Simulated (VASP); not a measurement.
Here is a VASP 6.6.1 calculation.

File INCAR:

```
PREC = Accurate
ENCUT = 500
EDIFF = 1E-6
ISMEAR = -1
SIGMA = 0.1
LREAL = F
LASPH = T
NELM = 120
ALGO = Normal
ISIF = 2
LWAVE = F
LCHARG = F
GGA = PS
NBANDS = 26
GGA_COMPAT = F
```

KPOINTS

```
Automatic mesh
0
Gamma
  6 6 6
```

Contents of POSCAR:

```
SbPd3
1.0
    3.9912808710      0.0000000000      0.0000000000
    0.0000000000      3.9912808710      0.0000000000
    0.0000000000      0.0000000000      3.9912808710
Sb Pd
1 3
Direct
    0.0000000000      0.0000000000      0.0000000000
    0.0000000000      0.5000000000      0.5000000000
    0.5000000000      0.0000000000      0.5000000000
    0.5000000000      0.5000000000      0.0000000000
```

Potentials or basis: VASP PAW PBE potentials, release 64 (Sb, Pd).

Launch:

```console
$ cat potpaw_PBE.64/Sb/POTCAR potpaw_PBE.64/Pd/POTCAR > POTCAR
$ mpirun -np 1 vasp_std > vasp.out
```

Q: Estimate the band gap on the k mesh.

A: Zero (an odd number of electrons rules out a gap without spin polarisation).

Q: What does it give for the pressure?

A: -0.1 GPa.

Caveat: the PAW data sets were made with another functional, which shifts forces and pressure a little; spin-orbit coupling is left out, which moves the levels of the heavy elements.

The PBEsol single point behind this (4 atoms in its input) took 24 s on one MPI rank of Intel Xeon (Emerald Rapids). The host was shared with other jobs.
